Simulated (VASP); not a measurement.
# MgNi3B (Pm-3m) in VASP: notebook

The runs below take MgNi3B through single point, with PBEsol, LDA.

All numbers are computed with VASP 6.6.1; they aren't measurements. Logs are shortened: lines on timing, memory, paths and dates and some standing lists are left out, and cuts for length are marked.

## 1. Starting point

Symmetry: Pm-3m, No. 221, cubic system. The conventional cell has a = 3.862 Å, b = 3.862 Å, c = 3.862 Å, α = 90.00°, β = 90.00°, γ = 90.00°. Ni (site symmetry 4/mmm) is surrounded by 2 B at 1.93 Å. Around Mg (site symmetry m-3m) lie 12 Ni at 2.73 Å. B (site symmetry m-3m) is surrounded by 6 Ni at 1.93 Å.

The cell comes from a database or a generator and needn't be the stable form of this composition.

## 2. Single point, PBEsol, collinear spin, typed start

Input file INCAR:

```
PREC     = Accurate       # precision mode
ENCUT    = 520            # plane-wave cutoff, eV
EDIFF    = 1E-6           # SCF threshold, eV
ISMEAR   = -1             # smearing method
SIGMA    = 0.05           # smearing width, eV
LREAL    = False          # projectors in reciprocal space
LASPH    = True           # aspherical terms in the spheres
NELM     = 150            # most SCF steps
ALGO     = Normal         # electronic algorithm
ISIF     = 2              # what is computed and relaxed
LWAVE    = False          # write WAVECAR
LCHARG   = False          # write CHGCAR
ISPIN    = 2              # spin polarisation
MAGMOM   = 1 1 1 0 0      # initial moments
LORBIT   = 11             # projections on sites
LMAXMIX  = 4              # l up to which the mixer works
GGA      = PS             # functional
NBANDS   = 30             # bands
```

Input file KPOINTS:

```
regular mesh
0
Gamma
  7 7 7
```

Input file POSCAR:

```
MgNi3B
1.0
    3.8623880000      0.0000000000      0.0000000000
    0.0000000000      3.8623880000      0.0000000000
    0.0000000000      0.0000000000      3.8623880000
Ni Mg B
3 1 1
Direct
    0.0000000000      0.0000000000      0.5000000000
    0.0000000000      0.5000000000      0.0000000000
    0.5000000000      0.0000000000      0.0000000000
    0.5000000000      0.5000000000      0.5000000000
    0.0000000000      0.0000000000      0.0000000000
```

Potentials or basis: VASP PAW PBE potentials, release 64 (Ni, Mg, B).

The run is started by

```
$ cat potpaw_PBE.64/Ni/POTCAR potpaw_PBE.64/Mg/POTCAR potpaw_PBE.64/B/POTCAR > POTCAR
$ mpirun -np 1 vasp_std > vasp.out
```

OUTCAR:

```text
PREC = Accurate
   ENCUT = 520
   EDIFF = 1E-6
   ISMEAR = -1
   LREAL = False
   LASPH = True
   NELM = 150
   ISIF = 2
   ISPIN = 2
   LORBIT = 11
   GGA = PS

 ion  position               nearest neighbor table
   1  0.000  0.000  0.500-   5 1.93   5 1.93   4 2.73   2 2.73   2 2.73   3 2.73   3 2.73   2 2.73
                             4 2.73   2 2.73   3 2.73   4 2.73   3 2.73   4 2.73
   2  0.000  0.500  0.000-   5 1.93   5 1.93   4 2.73   1 2.73   1 2.73   4 2.73   1 2.73   3 2.73
                             3 2.73   1 2.73   3 2.73   4 2.73   4 2.73   3 2.73
   3  0.500  0.000  0.000-   5 1.93   5 1.93   4 2.73   1 2.73   1 2.73   4 2.73   2 2.73   4 2.73
                             4 2.73   1 2.73   2 2.73   2 2.73   1 2.73   2 2.73
   4  0.500  0.500  0.500-   1 2.73   2 2.73   3 2.73   2 2.73   3 2.73   1 2.73   3 2.73   3 2.73
                             1 2.73   2 2.73   2 2.73   1 2.73
   5  0.000  0.000  0.000-   1 1.93   2 1.93   3 1.93   1 1.93   2 1.93   3 1.93

  LATTYP: Found a simple cubic cell.
 ALAT       =     3.8623880000

  Lattice vectors:

 A1 = (   3.8623880000,   0.0000000000,   0.0000000000)
 A2 = (   0.0000000000,   3.8623880000,   0.0000000000)
 A3 = (   0.0000000000,   0.0000000000,   3.8623880000)

Analysis of symmetry for initial positions (statically):
=====================================================================
 Subroutine PRICEL returns:
 Original cell was already a primitive cell.

 Routine SETGRP: Setting up the symmetry group for a
 simple cubic supercell.

 Subroutine GETGRP returns: Found 48 space group operations
 (whereof 48 operations were pure point group operations)
 out of a pool of 48 trial point group operations.

The static configuration has the point symmetry O_h .

Analysis of symmetry for dynamics (positions and initial velocities):
=====================================================================
 Subroutine PRICEL returns:
 Original cell was already a primitive cell.

 Routine SETGRP: Setting up the symmetry group for a
 simple cubic supercell.

 Subroutine GETGRP returns: Found 48 space group operations
 (whereof 48 operations were pure point group operations)
 out of a pool of 48 trial point group operations.

The dynamic configuration has the point symmetry O_h .

Analysis of structural, dynamic, and magnetic symmetry:
=====================================================================
 Subroutine PRICEL returns:
 Original cell was already a primitive cell.

 Routine SETGRP: Setting up the symmetry group for a
 simple cubic supercell.

 Subroutine GETGRP returns: Found 48 space group operations
 (whereof 48 operations were pure point group operations)
 out of a pool of 48 trial point group operations.

The overall configuration has the point symmetry O_h .

 Subroutine INISYM returns: Found 48 space group operations
 (whereof 48 operations are pure point group operations),
 and found     1 'primitive' translations

----------------------------------------------------------------------------------------

                                     Primitive cell

  volume of cell :      57.6193

  direct lattice vectors                    reciprocal lattice vectors
     3.862388000  0.000000000  0.000000000     0.258907184  0.000000000  0.000000000
     0.000000000  3.862388000  0.000000000     0.000000000  0.258907184  0.000000000
     0.000000000  0.000000000  3.862388000     0.000000000  0.000000000  0.258907184

  length of vectors
     3.862388000  3.862388000  3.862388000     0.258907184  0.258907184  0.258907184

  position of ions in fractional coordinates (direct lattice)
     0.000000000  0.000000000  0.500000000
     0.000000000  0.500000000  0.000000000
     0.500000000  0.000000000  0.000000000
     0.500000000  0.500000000  0.500000000
     0.000000000  0.000000000  0.000000000

  ion indices of the primitive-cell ions
   primitive index   ion index
                 1           1
                 2           2
                 3           3
                 4           4
                 5           5

----------------------------------------------------------------------------------------

 KPOINTS: regular mesh

Automatic generation of k-mesh.
 Grid dimensions read from file:
 generate k-points for:    7    7    7

 Generating k-lattice:

  Cartesian coordinates                     Fractional coordinates (reciprocal lattice)
     0.036986741  0.000000000  0.000000000     0.142857143  0.000000000  0.000000000
     0.000000000  0.036986741  0.000000000     0.000000000  0.142857143  0.000000000
     0.000000000  0.000000000  0.036986741     0.000000000  0.000000000  0.142857143

  Length of vectors
     0.036986741  0.036986741  0.036986741

  Shift w.r.t. Gamma in fractional coordinates (k-lattice)
     0.000000000  0.000000000  0.000000000

 Subroutine IBZKPT returns following result:
 ===========================================

 Found     20 irreducible k-points:

 Following reciprocal coordinates:
            Coordinates               Weight
  0.000000  0.000000  0.000000      1.000000
  0.142857  0.000000  0.000000      6.000000
  0.285714  0.000000  0.000000      6.000000
  0.428571  0.000000  0.000000      6.000000
  0.142857  0.142857  0.000000     12.000000
  0.285714  0.142857  0.000000     24.000000
[... 12 lines left out ...]
  0.428571  0.428571  0.285714     24.000000
  0.428571  0.428571  0.428571      8.000000
   k-points           NKPTS =     20   k-points in BZ     NKDIM =     20   number of bands    NBANDS=     30
   number of dos      NEDOS =    301   number of ions     NIONS =      5
   total plane-waves  NPLWV =  27000
   dimension x,y,z NGX =    30 NGY =   30 NGZ =   30
   dimension x,y,z NGXF=    60 NGYF=   60 NGZF=   60
   ions per type =               3   1   1
   NGX,Y,Z   is equivalent  to a cutoff of  12.91, 12.91, 12.91 a.u.
   NGXF,Y,Z  is equivalent  to a cutoff of  25.83, 25.83, 25.83 a.u.
 SYSTEM =  unknown system
   PREC   = accura    normal or accurate (medium, high low for compatibility)
   ISTART =      0    job   : 0-new  1-cont  2-samecut
   ICHARG =      2    charge: 1-file 2-atom 10-const
   ISPIN  =      2    spin polarized calculation?
   LNONCOLLINEAR =      F non collinear calculations
   LSORBIT =      F    spin-orbit coupling
   LASPH  =      T    aspherical Exc in radial PAW
   ENCUT  =  520.0 eV  38.22 Ry    6.18 a.u.   7.18  7.18  7.18*2*pi/ulx,y,z
   NELM   =    150;   NELMIN=  2; NELMDL= -5     # of ELM steps
   EDIFF  = 0.1E-05   stopping-criterion for ELM
   LREAL  =      F    real-space projection
   EDIFFG = 0.1E-04   stopping-criterion for IOM
   NSW    =      0    number of steps for IOM
   IBRION =     -1    ionic relax: 0-MD 1-quasi-New 2-CG
   NFREE  =      0    steps in history (QN), initial steepest desc. (CG)
   ISIF   =      2    stress and relaxation
   ISYM   =      2    0-nonsym 1-usesym 2-fastsym
   POTIM  = 0.5000    time-step for ionic-motion
   TEBEG  =    0.0;   TEEND  =   0.0 temperature during run
   PSTRESS=    0.0 pullay stress
   NELECT =      35.0000    total number of electrons
   NUPDOWN=      -1.0000    fix difference up-down
   EMIN   =  10.00;   EMAX   =-10.00  energy-range for DOS
   EFERMI =   0.00;   METHOD = LEGACY
   ISMEAR =    -1;   SIGMA  =   0.05  broadening in eV -4-tet -1-fermi 0-gaus
   EFERMI_NEDOS =   21; number of points for ismear=-14 and -15
   IALGO  =     38    algorithm
   IMIX   =      4    mixing-type and parameters
     AMIX     =   0.40;   BMIX     =  1.00
     AMIX_MAG =   1.60;   BMIX_MAG =  1.00
  volume/ion in A,a.u.               =      11.52        77.77
  Fermi-wavevector in a.u.,A,eV,Ry     =   1.386463  2.620035 26.154202  1.922280
  Thomas-Fermi vector in A             =   2.510776
   LORBIT       =     11    0 simple, 1 ext, 2 COOP (PROOUT), +10 PAW based schemes
   GGA     = PS    functional components
   LHFCALC =     F    Hartree Fock is set to
   AEXX    =    0.0000 exact exchange contribution
   IVDW    =     0    specifies the selected vdW correction
   LEPSILON=     F    determine dielectric tensor
   LRPA    =     F    only Hartree local field effects (RPA)
 spin polarized calculation
  energy-cutoff  :      520.00
  volume of cell :       57.62
 maximum number of plane-waves:      1562
 NGX is ok and might be reduce to    30
   NGX = 15   NGY = 15   NGZ = 15

 number of electron      35.0000060 magnetization      -0.0034015

 number of electron      35.0000060 magnetization       0.0001070

 Free energy of the ion-electron system (eV)
  ---------------------------------------------------
  ext. energy  EPLUGINS =         0.00000000
  ---------------------------------------------------
  free energy    TOTEN  =       -28.51005922 eV

  energy without entropy =      -28.47533643  energy(sigma->0) =      -28.49269783

 E-fermi :   6.9398     XC(G=0): -11.9536

 val. band max:        6.9376811712   @ k =   0.4286   0.2857   0.2857
 cond. band min:       7.0107912895   @ k =   0.4286   0.2857   0.0000
 fundamental gap:      0.0731101183
 Fermi energy:         6.9398153924

 spin component 1

 k-point     1 :       0.0000    0.0000    0.0000
  band No.  band energies     occupation
      1      -3.6701      1.00000
      2       1.5268      1.00000
      3       3.7134      1.00000
      4       3.7134      1.00000
      5       3.7134      1.00000
      6       4.0664      1.00000
[... 21 lines left out ...]
     28      18.3304      0.00000
     29      20.1725      0.00000

 k-point     2 :       0.1429    0.0000    0.0000
  band No.  band energies     occupation
      1      -3.5054      1.00000
      2       1.5863      1.00000
      3       3.6817      1.00000
      4       3.6817      1.00000
      5       3.7086      1.00000
      6       3.7440      1.00000
[... 568 lines left out ...]
 k-point    20 :       0.4286    0.4286    0.4286
  band No.  band energies     occupation
      1      -0.2906      1.00000
      2       1.1370      1.00000
      3       1.1370      1.00000
      4       1.4153      1.00000
      5       3.3339      1.00000
      6       4.5566      1.00000
[... 21 lines left out ...]
     28      22.8939      0.00000
     29      23.0675      0.00000
 Fermi energy:         6.9398153924

 spin component 2

 k-point     1 :       0.0000    0.0000    0.0000
  band No.  band energies     occupation
      1      -3.6701      1.00000
      2       1.5268      1.00000
      3       3.7135      1.00000
      4       3.7135      1.00000
      5       3.7135      1.00000
      6       4.0664      1.00000
[... 21 lines left out ...]
     28      18.3305      0.00000
     29      20.1725      0.00000

 k-point     2 :       0.1429    0.0000    0.0000
  band No.  band energies     occupation
      1      -3.5054      1.00000
      2       1.5863      1.00000
      3       3.6817      1.00000
      4       3.6817      1.00000
      5       3.7086      1.00000
      6       3.7440      1.00000
[... 568 lines left out ...]
 k-point    20 :       0.4286    0.4286    0.4286
  band No.  band energies     occupation
      1      -0.2906      1.00000
      2       1.1370      1.00000
      3       1.1370      1.00000
      4       1.4153      1.00000
      5       3.3339      1.00000
      6       4.5566      1.00000
[... 21 lines left out ...]
     28      22.8939      0.00000
     29      23.0675      0.00000
 [bands above 29 left out]

------------------------ aborting loop because EDIFF is reached ----------------------------------------

  FORCE on cell =-STRESS in cart. coord.  units (eV):
  Direction    XX          YY          ZZ          XY          YZ          ZX
  --------------------------------------------------------------------------------------
  -------------------------------------------------------------------------------------
  Total       -1.7859304     -1.7859304     -1.7859304     -0.0000000      0.0000000     -0.0000000
  in kB      -49.6600798    -49.6600798    -49.6600798     -0.0000000      0.0000000     -0.0000000
  external PRESSURE =     -49.6600798 kB  Pullay stress =       0.0000000 kB

 VOLUME and BASIS-vectors are now :
 -----------------------------------------------------------------------------
  energy-cutoff  :      520.00
  volume of cell :       57.62
      direct lattice vectors                 reciprocal lattice vectors
     3.862388000  0.000000000  0.000000000     0.258907184  0.000000000  0.000000000
     0.000000000  3.862388000  0.000000000     0.000000000  0.258907184  0.000000000
     0.000000000  0.000000000  3.862388000     0.000000000  0.000000000  0.258907184

 POSITION                                       TOTAL-FORCE (eV/Angst)
 -----------------------------------------------------------------------------------
      0.00000      0.00000      1.93119         0.000000      0.000000      0.000000
      0.00000      1.93119      0.00000         0.000000      0.000000      0.000000
      1.93119      0.00000      0.00000         0.000000      0.000000      0.000000
      1.93119      1.93119      1.93119         0.000000      0.000000      0.000000
      0.00000      0.00000      0.00000         0.000000      0.000000      0.000000
 -----------------------------------------------------------------------------------
    total drift:                                0.000000     -0.000000      0.000000

  FREE ENERGIE OF THE ION-ELECTRON SYSTEM (eV)
  ---------------------------------------------------
  free  energy   TOTEN  =       -28.5100592161 eV

  energy  without entropy=      -28.4753364342  energy(sigma->0) =      -28.49269783

 total charge

# of ion       s       p       d       tot
------------------------------------------
    1        0.476   0.537   8.429   9.442
    2        0.476   0.537   8.429   9.442
    3        0.476   0.537   8.429   9.442
    4        0.184   0.157   0.032   0.373
    5        0.769   1.203   0.000   1.973
--------------------------------------------------
tot          2.382   2.970  25.320  30.673

 magnetization (x)

# of ion       s       p       d       tot
------------------------------------------
    1       -0.000  -0.000   0.000   0.000
    2       -0.000  -0.000   0.000   0.000
    3       -0.000  -0.000   0.000   0.000
    4       -0.000   0.000   0.000  -0.000
    5        0.000   0.000   0.000   0.000
--------------------------------------------------
tot         -0.000   0.000   0.000   0.000
```

Wall time 33 s (1 thread of Intel Xeon 6975P-C (Granite Rapids), shared host); peak memory 0.21 GiB.

Results:

```yaml
Free_energy: -28.5101 eV
Pressure: -5.0 GPa
Band_gap_on_the_k_mesh: none (metal or under the smearing width)
Net_moment: 0.00 μB per cell
Valence_electrons_inside_the_program's_atomic_spheres: Ni 9.44; Mg 0.37; B 1.97
```

Caveat: the PAW data sets were made with another functional, which shifts forces and pressure a little.

## 3. Single point, LDA, collinear spin, typed start

Input file INCAR:

```
SYSTEM = MgNi3B
  PREC = Accurate
  ENCUT = 520
  EDIFF = 1E-6
  ISMEAR = -1
  SIGMA = 0.05
  LREAL = .FALSE.
  LASPH = .TRUE.
  NELM = 150
  ALGO = Fast
  ISIF = 2
  LWAVE = .FALSE.
  LCHARG = .FALSE.
  ISPIN = 2
  MAGMOM = 1 1 1 0 0
  LORBIT = 11
  LMAXMIX = 4
  NBANDS = 30
```

Input file KPOINTS:

```
Automatic mesh
0
G
  7 7 7
  0 0 0
```

POSCAR is that of step 2.

Potentials or basis: VASP PAW LDA potentials, release 64 (Ni, Mg, B).

The run is started by

```
$ cat potpaw_LDA.64/Ni/POTCAR potpaw_LDA.64/Mg/POTCAR potpaw_LDA.64/B/POTCAR > POTCAR
$ mpirun -np 1 vasp_std > vasp.out
```

It took 30 s on 1 thread of Intel Xeon 6975P-C (Granite Rapids), shared host; peak memory 0.18 GiB.

Results (log left out):

```
Free energy                                           : -30.5309 eV
Pressure                                              : -10.7 GPa
Band gap on the k mesh                                : none (metal or under the smearing width)
Net moment                                            : 0.00 μB per cell
Valence electrons inside the program's atomic spheres : Ni 9.45; Mg 0.38; B 1.98
```

Levels at points of the mesh, in eV from the Fermi level:
Spin up:
| k point | band 15 | band 16 | band 17 | band 18 | band 19 | band 20 |
| --- | --- | --- | --- | --- | --- | --- |
| (0.00, 0.00, 0.00) | -1.35 | -0.81 | -0.81 | -0.81 | -0.52 | 4.75 |
Spin down:
```
           k point  band 13  band 14  band 15  band 16  band 17  band 18  band 19  band 20  band 21  band 22
(0.00, 0.00, 0.00)    -1.35    -1.35    -1.35    -0.81    -0.81    -0.81    -0.52     4.75     4.84     4.84
```
